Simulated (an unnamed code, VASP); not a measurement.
## Cross-check of CsAu between VASP and the unnamed code

One calculation is typed for both programs; each brings its own data sets and cutoff. How far apart do they land?

Main program and level: unnamed code; plane waves, with VASP 6.6.1 beside it; relaxation of cell and atoms at r2SCAN.

## Step 1: Starting point

Symmetry: Pm-3m, No. 221, cubic system. Conventional cell: a = 4.258 Å, b = 4.258 Å, c = 4.258 Å, α = 90.00°, β = 90.00°, γ = 90.00°. Nearest to Cs lie 8 Au at 3.69 Å. Nearest to Au lie 8 Cs at 3.69 Å. Farther neighbours are not listed.

## Step 2: VASP: relaxation of cell and atoms, r2SCAN

The relaxed volume is the usual yardstick between codes: its relative difference is about their pressure difference at one cell divided by the bulk modulus.

Lines of VASP's logs that name or quote its potential files are left out.

INCAR

```
SYSTEM = CsAu
PREC = Accurate
ENCUT = 520
EDIFF = 1E-06
NELM = 100
ISMEAR = -1
SIGMA = 0.05
LREAL = .FALSE.
ALGO = Normal
METAGGA = R2SCAN
LASPH = .TRUE.
NBANDS = 16
LORBIT = 11
LWAVE = .FALSE.
LCHARG = .FALSE.
KPAR = 2
IBRION = 2
NSW = 60
ISIF = 3
EDIFFG = -0.01
```

POSCAR

```
CsAu
1.0
    4.2580000000      0.0000000000      0.0000000000
    0.0000000000      4.2580000000      0.0000000000
    0.0000000000      0.0000000000      4.2580000000
Cs Au
1 1
Direct
    0.5000000000      0.5000000000      0.5000000000
    0.0000000000      0.0000000000      0.0000000000
```

KPOINTS

```
Automatic mesh
0
Gamma
5 5 5
0 0 0
```

Potentials, in the order of the species: Cs_sv and Au (PBE family, release 64).

On the command line:

```
mpirun -np 2 vasp_std
```

Numbers of over 12 decimals in the logs are rounded to 6 here.

Output:

```text
[banner, memory and clock lines left out]
running    2 mpi-ranks, on    1 nodes
 distrk:  each k-point on    1 cores,    2 groups
 distr:  one band on    1 cores,    1 groups

 POSCAR found type information on POSCAR CsAu
 POSCAR found :  2 types and       2 ions
|                                                                             |
|               ----> ADVICE to this user running VASP <----                  |
|                                                                             |
|     You enforced a specific xc type in the INCAR file but a different       |
|     [... a line on the potential file left out ...]
|     I HOPE YOU KNOW WHAT YOU ARE DOING!                                     |
|                                                                             |

 LDA part: xc-table for (None), standard interpolation
 POSCAR, INCAR and KPOINTS ok, starting setup
 FFT: planning ... GRIDC
 FFT: planning ... GRID_SOFT
 FFT: planning ... GRID
 WAVECAR not read
 entering main loop
       N       E                     dE             d eps       ncg     rms          rms(c)
DAV:   1     0.356334356380E+02    0.35633E+02   -0.91185E+03   328   0.109E+03
DAV:   2    -0.770497231896E+02   -0.11268E+03   -0.10548E+03   400   0.206E+02
DAV:   3    -0.824130863918E+02   -0.53634E+01   -0.53521E+01   400   0.476E+01
DAV:   4    -0.824527108272E+02   -0.39624E-01   -0.39622E-01   400   0.439E+00
DAV:   5    -0.824531074207E+02   -0.39659E-03   -0.39659E-03   400   0.427E-01    0.315E+00
DAV:   6    -0.764222811491E+02    0.60308E+01   -0.30852E+00   336   0.131E+01    0.243E+00
DAV:   7    -0.763614927155E+02    0.60788E-01   -0.14003E-01   392   0.254E+00    0.105E+00
DAV:   8    -0.763513456849E+02    0.10147E-01   -0.27349E-01   384   0.314E+00    0.853E-01
DAV:   9    -0.763446350832E+02    0.67106E-02   -0.32013E-02   328   0.129E+00    0.233E-01
DAV:  10    -0.763459549414E+02   -0.13199E-02   -0.23349E-02   344   0.103E+00    0.358E-01
DAV:  11    -0.763444804005E+02    0.14745E-02   -0.69685E-03   344   0.538E-01    0.241E-02
DAV:  12    -0.763445000768E+02   -0.19676E-04   -0.13344E-04   344   0.638E-02    0.530E-03
DAV:  13    -0.763445002445E+02   -0.16767E-06   -0.32900E-06   368   0.142E-02
   1 F= -.76344500E+02 E0= -.76344500E+02  d E =-.763445E+02
 curvature:   0.00 expect dE= 0.000E+00 dE for cont linesearch  0.000E+00
 trial: gam= 0.00000 g(F)=  0.000E+00 g(S)=  0.106E-02 ort = 0.000E+00 (trialstep = 0.100E+01)
 search vector abs. value=  0.106E-02
 bond charge predicted
       N       E                     dE             d eps       ncg     rms          rms(c)
DAV:   1    -0.763593265369E+02   -0.14826E-01   -0.27556E-01   320   0.394E+00    0.810E-01
DAV:   2    -0.763458746219E+02    0.13452E-01   -0.47952E-02   320   0.146E+00    0.225E-01
DAV:   3    -0.763453132502E+02    0.56137E-03   -0.17000E-03   344   0.264E-01    0.163E-01
DAV:   4    -0.763450846532E+02    0.22860E-03   -0.77962E-04   344   0.141E-01    0.212E-02
DAV:   5    -0.763450791779E+02    0.54753E-05   -0.69048E-05   336   0.597E-02    0.208E-02
DAV:   6    -0.763450746278E+02    0.45501E-05   -0.79057E-06   352   0.194E-02    0.323E-03
DAV:   7    -0.763450751822E+02   -0.55442E-06   -0.70608E-07   176   0.560E-03
   2 F= -.76345075E+02 E0= -.76345075E+02  d E =-.574938E-03
 trial-energy change:   -0.000575  1 .order   -0.000699   -0.001061   -0.000338
 step:   1.4670(harm=  1.4670)  dis= 0.00000  next Energy=   -76.345278 (dE=-0.778E-03)
 bond charge predicted
       N       E                     dE             d eps       ncg     rms          rms(c)
DAV:   1    -0.763482711522E+02   -0.31965E-02   -0.60169E-02   320   0.184E+00    0.375E-01
DAV:   2    -0.763453383766E+02    0.29328E-02   -0.10588E-02   320   0.691E-01    0.104E-01
DAV:   3    -0.763452180267E+02    0.12035E-03   -0.37004E-04   344   0.123E-01    0.744E-02
DAV:   4    -0.763451647645E+02    0.53262E-04   -0.17107E-04   344   0.661E-02    0.982E-03
DAV:   5    -0.763451614924E+02    0.32720E-05   -0.16758E-05   336   0.295E-02    0.103E-02
DAV:   6    -0.763451596079E+02    0.18846E-05   -0.20175E-06   264   0.978E-03    0.167E-03
DAV:   7    -0.763451599491E+02   -0.34126E-06   -0.24812E-07   160   0.314E-03
   3 F= -.76345160E+02 E0= -.76345160E+02  d E =-.659705E-03
 curvature:  -0.73 expect dE=-0.393E-05 dE for cont linesearch -0.393E-05
 trial: gam=-0.06603 g(F)=  0.128E-66 g(S)=  0.536E-05 ort = 0.754E-04 (trialstep = 0.109E+01)
 search vector abs. value=  0.272E-07
 reached required accuracy - stopping structural energy minimisation
```

OUTCAR, selected parts (step 2):

```text
ion  position               nearest neighbor table
   1  0.500  0.500  0.500-
   2  0.000  0.000  0.000-

  LATTYP: Found a simple cubic cell.
 ALAT       =     4.2580000000

 Subroutine GETGRP returns: Found 48 space group operations
 (whereof 48 operations were pure point group operations)

The static configuration has the point symmetry O_h .

 Found     10 irreducible k-points:

   k-points           NKPTS =     10   k-points in BZ     NKDIM =     10   number of bands    NBANDS=     16

   dimension x,y,z NGX =    32 NGY =   32 NGZ =   32
   dimension x,y,z NGXF=    64 NGYF=   64 NGZF=   64

   ENCUT  =  520.0 eV  38.22 Ry    6.18 a.u.   7.92  7.92  7.92*2*pi/ulx,y,z

   NELECT =      20.0000    total number of electrons

 k-points in reciprocal lattice and weights: Automatic mesh
   0.00000000  0.00000000  0.00000000       0.008
   0.20000000  0.00000000  0.00000000       0.048
   0.40000000  0.00000000  0.00000000       0.048
   0.20000000  0.20000000  0.00000000       0.096
   0.40000000  0.20000000  0.00000000       0.192
   0.40000000  0.40000000  0.00000000       0.096
   0.20000000  0.20000000  0.20000000       0.064
   0.40000000  0.20000000  0.20000000       0.192
   0.40000000  0.40000000  0.20000000       0.192
   0.40000000  0.40000000  0.40000000       0.064

 average (electrostatic) potential at core
       1 -54.7820       2 -75.1217

 E-fermi :   2.2344

 k-point     1 :       0.0000    0.0000    0.0000
  band No.  band energies     occupation
    ...
      6      -0.8045      2.00000
      7      -0.8045      2.00000
      8      -0.4038      2.00000
      9      -0.4038      2.00000
     10      -0.4038      2.00000
     11       6.1116      0.00000
     12       6.1116      0.00000
     13       8.6987      0.00000
     14       8.6987      0.00000
     15       8.6987      0.00000
    ...

 k-point     2 :       0.2000    0.0000    0.0000
  band No.  band energies     occupation
    ...
      6      -0.7249      2.00000
      7      -0.6262      2.00000
      8      -0.3993      2.00000
      9      -0.3993      2.00000
     10      -0.3925      2.00000
     11       5.5424      0.00000
     12       6.1085      0.00000
     13       7.6701      0.00000
     14       7.6701      0.00000
     15       8.1894      0.00000
    ...

 k-point     3 :       0.4000    0.0000    0.0000
  band No.  band energies     occupation
    ...
      6      -0.4696      2.00000
      7      -0.3885      2.00000
      8      -0.3885      2.00000
      9      -0.3741      2.00000
     10       0.4967      2.00000
     11       3.5408      0.00000
     12       6.1025      0.00000
     13       6.7236      0.00000
     14       6.7236      0.00000
     15      10.2418      0.00000
    ...

  Total        0.0086050      0.0086050      0.0086050      0.0000000      0.0000000     -0.0000000
  in kB        0.1763097      0.1763097      0.1763097      0.0000000      0.0000000     -0.0000000
  external PRESSURE =       0.1763097 kB  Pullay stress =       0.0000000 kB

  energy-cutoff  :      520.00
  volume of cell :       78.20
      direct lattice vectors                 reciprocal lattice vectors
     4.276241295 -0.000000000  0.000000000     0.233850228  0.000000000  0.000000000
    -0.000000000  4.276241295  0.000000000     0.000000000  0.233850228  0.000000000
    -0.000000000 -0.000000000  4.276241295    -0.000000000 -0.000000000  0.233850228

 POSITION                                       TOTAL-FORCE (eV/Angst)
 -----------------------------------------------------------------------------------
      2.13812      2.13812      2.13812        -0.000000     -0.000000      0.000000
      0.00000      0.00000      0.00000         0.000000      0.000000      0.000000
 -----------------------------------------------------------------------------------
    total drift:                                0.000000      0.000000     -0.000000

  FREE ENERGIE OF THE ION-ELECTRON SYSTEM (eV)
  ---------------------------------------------------
  free  energy   TOTEN  =       -76.3451599491 eV

  energy  without entropy=      -76.3451599491  energy(sigma->0) =      -76.34515995

 reached required accuracy - stopping structural energy minimisation

 total charge
# of ion       s       p       d       tot
------------------------------------------
    1        1.855   4.691   0.043   6.589
    2        0.844   0.016   8.829   9.689
--------------------------------------------------
tot          2.699   4.707   8.872  16.278

[... 3 further parts left out ...]
```

## Step 3: unnamed code: relaxation of cell and atoms, r2SCAN

The unnamed code runs on its default PAW (the set named soft_2) files.

The same cell, functional, mesh and smearing now go to the unnamed code, which takes its cutoff from its data sets.

input.yaml

```yaml
crystal:
  lattice:
    - [4.258, 0.0, 0.0]
    - [0.0, 4.258, 0.0]
    - [0.0, 0.0, 4.258]
  atoms:
    - { symbol: Cs, position: [0.5, 0.5, 0.5] }
    - { symbol: Au, position: [0.0, 0.0, 0.0] }
hamiltonian:
  xc: r2scan
  pseudopotentials: { kind: paw }
kpoints:
  mp_grid: { grid: [5, 5, 5] }
scf:
  occupations: { method: fermi_dirac, width: 0.05 }
relax:
  f_tol: 0.01
  max_steps: 60
  cell: { stress_tol: 0.05 }
output:
  forces: true
  stress: true
```

On the command line:

```
dft run input.yaml --threads 4 --pin off --max-ram 9216MiB --backend cpu --events-out ev --progress --plain --runs-dir out
```

Output:

```text
Engine: dft, aarch64-unknown-linux-gnu
Pseudopotentials: kind: paw
Pseudopotential: Cs, paw, valence charge 9, recommended cutoff 500 eV (meta_gga), Cs.paw
Pseudopotential: Au, paw, valence charge 19, recommended cutoff 500 eV (meta_gga), Au.paw
Functional definition: r2SCAN
  parameter k0 = 0.174
  parameter k1 = 0.065
  parameter a1 = 4.9479
  exchange = r2scan_x(k0 = k0, k1 = k1, a1 = a1)
  correlation = r2scan_c
Crystal: 2 atoms, lattice volume = 77.200 Å³
Basis set: ecut = 500 eV, 1935 PW (Γ), exchange–correlation on 128×128×128 points (64 copies of the dense FFT grid, shifted against one another)
Bands: 18, of which v1, the nominal top of the filled ones, is band 14 counted from 1 (13 counted from 0)
Symmetry: 48 space group operations
Space group: Pm-3m (ITA 221), of the structure as read, at distance tolerance 4.3e-5 Å
k-points: 10 of 125
Non-local potential: Cs, projectors of the file, l = 0: 3, l = 1: 2, l = 2: 2, l = 3: 2
Non-local potential: Au, projectors of the file, l = 0: 3, l = 1: 2, l = 2: 2, l = 3: 1
PAW form: soft (Blöchl's): semilocal exchange-correlation on the pseudo side does not see the compensation charge
PAW frozen core: Cs, regenerated for the run's functional (the file was generated under x = pbe(κ = 0.804, μ = 0.219515), c = pbe(β = 0.066725))
PAW frozen core: Au, regenerated for the run's functional (the file was generated under x = pbe(κ = 0.804, μ = 0.219515), c = pbe(β = 0.066725))
PAW one-centre angular grid: Cs, 302 points (default); XC on 160 Gauss nodes
PAW one-centre angular grid: Au, 590 points (default); XC on 160 Gauss nodes
Initial density: superposition of atomic densities (neutral atoms: chi_scale 0, normalization atom), corrected by the library's trained network
Initial wavefunctions: pseudopotential atomic-orbital guess
Functional: x = r2scan, c = r2scan; τ floored in thin density (d = 2e-4 eV/Å³)
SCF iter   1: F=—  HF=-18850.153210 eV  |F-HF|=—  |Δ(HF+E_count)|=         —  Δρ=7.72e-3  dr2=7.52e-2  dr2_τ=2.47e-2  ethr=1.77e-3  ⟨swp⟩=6.1  Hψ=961  notcnv=0
preconditioner: auto → Resta (q_TF=auto, 2.304 Å⁻¹)  ε∞=5.1  [insulator: Δε(μ)=2.495 eV  Ē_g=8.851 eV  σ=0.050 eV  W_gap=1.00  n_scr=18 (ndim 8)  ℏωp=17.9 eV  f_vac=0.000  D(μ)=0.00/eV (n_scr^D=0)  ε∞_Penn≈5.1]
SCF iter   2: F=—  HF=-18850.155028 eV  |F-HF|=—  |Δ(HF+E_count)|=   1.82e-3  Δρ=2.36e-3  dr2=5.72e-3  dr2_τ=2.16e-3  ethr=2.68e-4  ⟨swp⟩=2.4  Hψ=358  notcnv=0
SCF iter   3: F=—  HF=-18850.154167 eV  |F-HF|=—  |Δ(HF+E_count)|=   8.61e-4  Δρ=1.07e-3  dr2=1.06e-3  dr2_τ=8.76e-5  ethr=2.04e-5  ⟨swp⟩=2.6  Hψ=276  notcnv=0
SCF iter   4: F=—  HF=-18850.153996 eV  |F-HF|=—  |Δ(HF+E_count)|=   1.71e-4  Δρ=2.13e-4  dr2=4.46e-5  dr2_τ=2.43e-6  ethr=3.78e-6  ⟨swp⟩=2.2  Hψ=298  notcnv=0
SCF iter   5: F=—  HF=-18850.153995 eV  |F-HF|=—  |Δ(HF+E_count)|=   1.10e-6  Δρ=5.38e-5  dr2=2.25e-6  dr2_τ=1.20e-7  ethr=1.59e-7  ⟨swp⟩=2.3  Hψ=300  notcnv=0
SCF iter   6: F=-18850.153996 eV  HF=-18850.153996 eV  |F-HF|=6.69e-8  |Δ(HF+E_count)|=   1.56e-6  Δρ=9.23e-6  dr2=7.36e-8  dr2_τ=7.86e-9  ethr=3.57e-10  ⟨swp⟩=3.9  Hψ=820  notcnv=0
SCF 1 converged in 6 iterations: F = -18850.153996 eV  dr2 = 7.36e-8
  greatest PAW one-centre occupation: 1.002 electrons in one spin orbital (limit 2), on the Au atom at site 1 (counted from 0), in its partial waves of l = 0
relax step   1: F+E_penalty+E_count = -18850.15399636 eV  Δ(F+E_penalty+E_count) = +0.000e0 eV  max|allowed force component| = 2.005e-30 eV/Å  Δτ_max = 0.0000 Å  P = +0.148 GPa  Ω = 77.200 Å³  (6 SCF iters, dr2 threshold 1.00e-7 eV, accepted)
[...]
relax step   2: F+E_penalty+E_count = -18850.15418813 eV  Δ(F+E_penalty+E_count) = -1.918e-4 eV  max|allowed force component| = 5.423e-31 eV/Å  Δτ_max = 0.0000 Å  P = +0.091 GPa  Ω = 77.502 Å³  energy of the carried Pulay correction = -3.289e-5 eV  (5 SCF iters, dr2 threshold 5.49e-8 eV, accepted)
[...]
relax step   3: F+E_penalty+E_count = -18850.15427472 eV  Δ(F+E_penalty+E_count) = -8.659e-5 eV  max|allowed force component| = 4.273e-31 eV/Å  Δτ_max = 0.0000 Å  P = +0.002 GPa  Ω = 77.985 Å³  energy of the carried Pulay correction = -8.527e-5 eV  (6 SCF iters, dr2 threshold 2.06e-8 eV, accepted)
[...]
relax step   4: F+E_penalty+E_count = -18850.15435675 eV  Δ(F+E_penalty+E_count) = -8.203e-5 eV  max|allowed force component| = 5.999e-31 eV/Å  Δτ_max = 0.0000 Å  P = +0.003 GPa  Ω = 77.985 Å³  stress off target by 3.00e-3 GPa  SCF on the basis re-selected at this cell (its energy is not comparable with the rows above)  (6 SCF iters)
basis re-selected at this cell: Δ(F+E_penalty+E_count) = -8.203e-5 eV, ΔP = +0.001 GPa vs the last step (what re-selecting the basis moved, of the pressure what is left beyond the Pulay correction that the steps carried, after the strain that the cell walked since its last selection, with what the two solves' SCF thresholds leave and, on support functions, any second-order correction that the steps lacked; it is no m [...]
SCF converged after 6 iterations
Free energy (F): -18850.154357 eV
Harris-Foulkes:  -18850.154357 eV  (|F-HF|=3.64e-12)
Internal energy: -18850.154357 eV  (E = F + TS)
E sigma→0 (E₀):  -18850.154357 eV
Fermi energy:    7.412262 eV
--- Per-component energies (eV) ---
  E_band       = -480.512783
  E_kinetic    = 751.929050
  E_local      = -3326.513515  (includes V_loc(G=0)·N_el)
  E_nonlocal   = 103.690376
  E_hartree    = 1402.832158
  E_xc         = -381.269981
  E_vxc        = -446.759567  (∫ρ·V_xc dr)
  E_paw        = -14825.120224  (= ΣΔE_a)
  E_vpaw       = -397.340272  (= ΣTr[D̂ρ^β])
  E_aug_tail   = 0.000752  (compensation charges beyond the density's cutoff)
  E_vtau       = 28.816019  (kinetic-family band-sum trace: ∫τ·v_τ [+ j·A + Jᵃ·Aᵃ] dr)
  E_ewald      = -2575.576528
  E_core_change = -0.126444  (= ΣΔE_core)
  E_smearing   = -0.000000  (= −TS)
  E_closure    = 0.000000  (closes the sum)
  Σ components = -18850.154357   (vs F -18850.154357, Δ=0.00e0)
--- Forces (eV/Å), atoms counted from 1 ---
  atom   1  Cs     0.00000000    -0.00000000    -0.00000000
  atom   2  Au     0.00000000     0.00000000    -0.00000000
  max |Σ_I F_I| component: 1.43e-30 eV/Å
--- Stress (GPa, compression-positive) ---
        0.002997      -0.000000       0.000000
       -0.000000       0.002997      -0.000000
        0.000000      -0.000000       0.002997
  P = ⅓ Tr σ = 0.0030 GPa (0.030 kbar)
--- Relaxed structure (3 steps of the walk, 3 accepted, 1 SCFs on fresh bases) ---
  F+E_penalty+E_count = -18850.15435675 eV   max|allowed force component| = 5.999e-31 eV/Å   (the final SCF, on the basis selected at the relaxed cell)
  cell:  # Å, volume = 77.9845 Å³
    - [4.272376, 0, 0]
    - [0, 4.272376, 0]
    - [0, 0, 4.272376]
  atoms:
    - { symbol: Cs, position: [0.5, 0.5, 0.5] }
    - { symbol: Au, position: [0, 0, 0] }
```

Elapsed: 2.8 s, on 4 threads of Arm Neoverse V2, shared host; peak memory 0.49 GiB; 9.7 s of CPU time.

## Step 4: Side by side

Known differences besides the potentials themselves: VASP keeps PBE cores, the unnamed code makes them for the functional; both relaxations stop at a tolerance, which leaves soft axes loose, and VASP keeps its plane-wave basis; the data sets hold 28 valence electrons in the unnamed code (default PAW (the set named soft_2) files) and 20 in VASP; the cutoff is 500 eV in the unnamed code and 520 eV in VASP; the unnamed code adds a Pulay correction to the stress that steers its cell, VASP none. Total energies have different zeros and are not compared.

The two programs side by side:

```csv
quantity,unnamed code,VASP,difference
volume (Å³),77.98,78.20,-0.27 %
"edge a after relaxation, in the typed setting (Å)",4.272,4.276,-0.09 %
```

The walks stopped with 0.00 GPa left in the unnamed code and 0.02 GPa in VASP; each walk ends within a tolerance, so the volume difference is uncertain by about these residues over the bulk modulus, most in soft cells.

## Step 5: Results

```
difference in volume (relaxation of cell and atoms, r2SCAN) : -0.27 %
```

In words: The difference in volume is -0.27 % (relaxation of cell and atoms, r2SCAN), within the 1.2 % picked in this series as the mark of a large difference, as far as the stopping tolerances let one tell. Such differences can come from data sets, numerical settings and the points named under the comparisons, not from the functional's error against experiment.

[Lines on the potential files, build, host, timing and source positions are cut from VASP's logs without a mark.]

[Logs are printed without paths, hosts, clocks, repeated set-up lines and the standing remarks that a program may print on its own settings, such as how far it seeks lower states.]

[Hosts, paths, dates, database ids (printed as entryN), source tags and the programs' standing remarks are cut or masked in the printed files.]
